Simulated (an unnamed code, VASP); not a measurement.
# Cross-check of B26P27 (V_B) between VASP and the unnamed code, part 2 of 2

Wanted: the spread between two codes on one cell, functional and k mesh. Of the first pair: The structure shown is the start of the unnamed-code relaxation below; VASP solves that cell, so the two are compared at the walk's first step.

VASP 6.6.1 and the unnamed code.

So far. Step 3 (VASP: single point, r2SCAN, start cell, pair 1): The run ends at a pressure of -14.98 GPa, with forces up to 1.5 eV/Å.

**6. VASP: single point, r2SCAN, relaxed atoms in a fixed cell, pair 2**

Level of this step: r2SCAN, spin-polarised from a ferromagnetic start; plane waves and PAW (B, P) (VASP).

The same cell, functional and mesh now go to VASP, with its own data sets.

INCAR reads:

```
SYSTEM = B26P27
PREC = Accurate
ENCUT = 460
EDIFF = 1E-06
NELM = 200
ISMEAR = 0
SIGMA = 0.01
LREAL = Auto
ALGO = Normal
METAGGA = R2SCAN
LASPH = .TRUE.
NELECT = 212
NBANDS = 143
ISPIN = 2
MAGMOM = -0 -0 -0 -0 0.01 0.02 0 -0 -0 -0 -0 -0 0.01 -0 0.01 -0 -0 0 -0 -0 0.01 0.02 0.01 -0 0 0.02 0.02 0.03 0 0 0 0 0 0.02 0 0.03 0.21 0.14 0 0.08 0 0.02 0.03 0 0 0.13 0 0 0 0 0 0 0
LORBIT = 11
LWAVE = .FALSE.
LCHARG = .FALSE.
ISIF = 2
ISYM = 0
NUPDOWN = 2
GGA_COMPAT = .FALSE.
LMIXTAU = .TRUE.
```

POSCAR reads:

```
B26P27
1.0
    0.0000000000      7.0086929100      7.0086929100
    7.0086929100      0.0000000000      7.0086929100
    7.0086929100      7.0086929100      0.0000000000
B P
26 27
Direct
    0.9994032910      0.0002315387      0.0004551609
    0.9993716335      0.0002243848      0.3337406922
    0.9978663282      0.9993049228      0.6681234294
    0.9993995461      0.3335648218      0.0004341382
    0.9985620459      0.3341803773      0.3328868564
    0.9992220693      0.3338595657      0.6675320802
    0.9992895752      0.6668592183      0.0003491661
    0.9994221797      0.6669040813      0.3337473486
    0.9993624441      0.6669138008      0.6671719433
    0.3326919906      0.0002186078      0.0004194422
    0.3324469013      0.0001181553      0.3334701506
    0.3325882117      0.0002362233      0.6674115257
    0.3318149366      0.3341678225      0.9996545851
    0.3326808503      0.3336917166      0.3337208859
    0.3318502487      0.3335502971      0.6672431362
    0.3327019189      0.6668960644      0.0004752374
    0.3327201014      0.6668266760      0.3337632611
    0.3324121900      0.6646198025      0.6682359458
    0.6670348683      0.9992809387      0.9990164518
    0.6663403238      0.0002449391      0.3336279507
    0.6664056224      0.9991728460      0.6674599897
    0.6664432405      0.3338525028      0.0003374513
    0.6661651535      0.3335498461      0.3328898337
    0.6661068215      0.6669238036      0.0004177634
    0.6671453954      0.6646791829      0.3334728984
    0.6666105315      0.6660410185      0.6676840605
    0.2500538620      0.2498721552      0.2510193425
    0.2500926653      0.2501084723      0.5833203033
    0.2493844524      0.2496572210      0.9169977918
    0.2491953145      0.5839189109      0.2502389611
    0.2493492183      0.5833854580      0.5831519440
    0.2490952213      0.5838677013      0.9175500271
    0.2490960144      0.9166319772      0.2501527112
    0.2502956499      0.9183914896      0.5826206747
    0.2491592406      0.9166889941      0.9174967465
    0.5823039106      0.2501414480      0.2510656345
    0.5774571078      0.2453639347      0.5784573590
    0.5761908837      0.2443182873      0.9363802835
    0.5820936335      0.5833933314      0.2504046096
    0.5762766529      0.6033777126      0.5773208240
    0.5819327470      0.5839118366      0.9174940627
    0.5816371878      0.9183872039      0.2512448276
    0.5820433091      0.9183585525      0.5830697061
    0.5821290278      0.9169145656      0.9170116381
    0.9159408880      0.2496597524      0.2504226569
    0.9355483932      0.2442413885      0.5771529247
    0.9162992484      0.2495333617      0.9173624306
    0.9164853915      0.5838806042      0.2501487873
    0.9164347925      0.5839197054      0.5829858390
    0.9159497787      0.5834510934      0.9170221044
    0.9164415393      0.9167078530      0.2502079566
    0.9159623781      0.9169071804      0.5831726283
    0.9163116253      0.9167743340      0.9173749385
```

KPOINTS reads:

```
Points of the shifted mesh
8
Reciprocal
 0.2500000000  0.2500000000  0.2500000000 1
 0.2500000000  0.2500000000  0.7500000000 1
 0.2500000000  0.7500000000  0.2500000000 1
 0.2500000000  0.7500000000  0.7500000000 1
 0.7500000000  0.2500000000  0.2500000000 1
 0.7500000000  0.2500000000  0.7500000000 1
 0.7500000000  0.7500000000  0.2500000000 1
 0.7500000000  0.7500000000  0.7500000000 1
```

The projector-augmented-wave data sets are B and P (PBE family, release 64).

Command:

```console
export OMP_NUM_THREADS=3
mpirun -np 1 vasp_std
```

What it wrote:

```text
[banner, memory and clock lines left out]
running    1 mpi-ranks, on    1 nodes
[...]
Offloading initialized ...    1 GPUs detected
[...]
[... a notice as in an earlier step ...]

 LDA part: xc-table for (None), standard interpolation
 POSCAR, INCAR and KPOINTS ok, starting setup
[...]
entering main loop
       N       E                     dE             d eps       ncg     rms          rms(c)
DAV:   1     0.497927159695E+03    0.49793E+03   -0.87887E+04  4576   0.122E+03
DAV:   2    -0.441186958869E+03   -0.93911E+03   -0.88891E+03  5568   0.215E+02
DAV:   3    -0.504274883253E+03   -0.63088E+02   -0.62056E+02  5656   0.529E+01
DAV:   4    -0.505785896422E+03   -0.15110E+01   -0.14985E+01  5712   0.872E+00
DAV:   5    -0.505834795228E+03   -0.48899E-01   -0.48765E-01  5688   0.141E+00BRMIX: very serious problems
 the old and the new charge density differ
 old charge density:   213.00000 new  212.00000
    0.360E+01
DAV:   6    -0.460265504162E+03    0.45569E+02   -0.22690E+01  5273   0.988E+00    0.218E+01
DAV:   7    -0.459673540333E+03    0.59196E+00   -0.62621E+00  5744   0.491E+00    0.516E+00
DAV:   8    -0.459625496834E+03    0.48043E-01   -0.43776E-01  5488   0.169E+00    0.247E+00
DAV:   9    -0.459633133911E+03   -0.76371E-02   -0.58950E-02  5576   0.555E-01    0.102E+00
[...]
DAV:  15    -0.459639179054E+03   -0.30667E-05   -0.71686E-06  5584   0.637E-03    0.106E-02
DAV:  16    -0.459639176439E+03    0.26154E-05   -0.11451E-06  3400   0.315E-03    0.707E-03
DAV:  17    -0.459639175807E+03    0.63117E-06   -0.36060E-07  3024   0.154E-03
   1 F= -.45963918E+03 E0= -.45963918E+03  d E =-.806250E-09  mag=     2.0000
```

Hardware: 1 × NVIDIA H100 80GB HBM3 (shared with other runs) with 1 MPI rank × 3 threads of AMD EPYC 7R13 (Zen 3), shared host.

Parts of OUTCAR (step 6):

```text
  FREE ENERGIE OF THE ION-ELECTRON SYSTEM (eV)
  ---------------------------------------------------
  free  energy   TOTEN  =      -459.6391758073 eV

  energy  without entropy=     -459.6391758065  energy(sigma->0) =     -459.63917581

 magnetization (x)
# of ion       s       p       d       tot
------------------------------------------
    1       -0.000  -0.000   0.000  -0.000
    2       -0.000  -0.000   0.000  -0.001
    3        0.000  -0.004   0.000  -0.004
    4       -0.000  -0.001   0.000  -0.002
    5        0.001   0.005   0.000   0.007
    6        0.003   0.013   0.000   0.015
    7       -0.000  -0.001   0.000  -0.001
    8       -0.000  -0.000   0.000  -0.001
    9       -0.000  -0.001   0.000  -0.002
   10       -0.000  -0.000   0.000  -0.001
   11       -0.000  -0.002   0.000  -0.002
   12       -0.001  -0.003   0.000  -0.004
   13        0.001   0.005   0.000   0.007
[...]
--------------------------------------------------
tot          0.150   0.932   0.000   1.083

[... 1 part as in an earlier step ...]
```

The run ends at a pressure of -14.75 GPa, with forces up to 0.051 eV/Å.

**7. Side by side**

What differs besides the data sets and the points named for the pairs above, as far as they apply: site moments are counted in spheres of each program's own size. Total energies have different zeros and are not compared.

The two programs side by side:

```csv
quantity,unnamed code,VASP,difference
"total moment, fixed by the input (μB)",2.00,2.00,0.00
moment on P37 (μB),0.21,0.29,-0.08
moment on P38 (μB),0.14,0.20,-0.06
moment on P46 (μB),0.13,0.20,-0.07
moment on P40 (μB),0.08,0.11,-0.03
```

The largest component of a force difference here is 45 meV/Å. The cell carries a charge of +1 e against a uniform background, so its pressure also hangs on how the neutralising background is counted, and in a defect's cell a gap may be the spacing between its levels.

**8. Outcome**

| Item | Value |
| --- | --- |
| r.m.s. force difference (single point, r2SCAN, start cell, pair 1) | 9.5 % of the r.m.s. force |
| r.m.s. force difference (single point, r2SCAN, relaxed atoms in a fixed cell, pair 2) | 12 meV/Å |

What this shows: The r.m.s. force difference is 9.5 % of the r.m.s. force (single point, r2SCAN, start cell, pair 1), beyond the 3 % picked in this series as the mark of a large difference. What causes the difference of the single point, r2SCAN, start cell, pair 1 pair stays open here. What causes the difference of the single point, r2SCAN, relaxed atoms in a fixed cell, pair 2 pair stays open here. How closely two codes agree says nothing of how well the functional describes the real material.

[Lines on the potential files, build, host, timing and source positions are cut from VASP's logs without a mark.]

[Logs are printed without paths, hosts, clocks, repeated set-up lines and the standing remarks that a program may print on its own settings, such as how far it seeks lower states.]

[Hosts, paths, dates, database ids (printed as entryN), source tags and the programs' standing remarks are cut or masked in the printed files.]

[VASP runs that did not converge can be left out without a line of their own.]
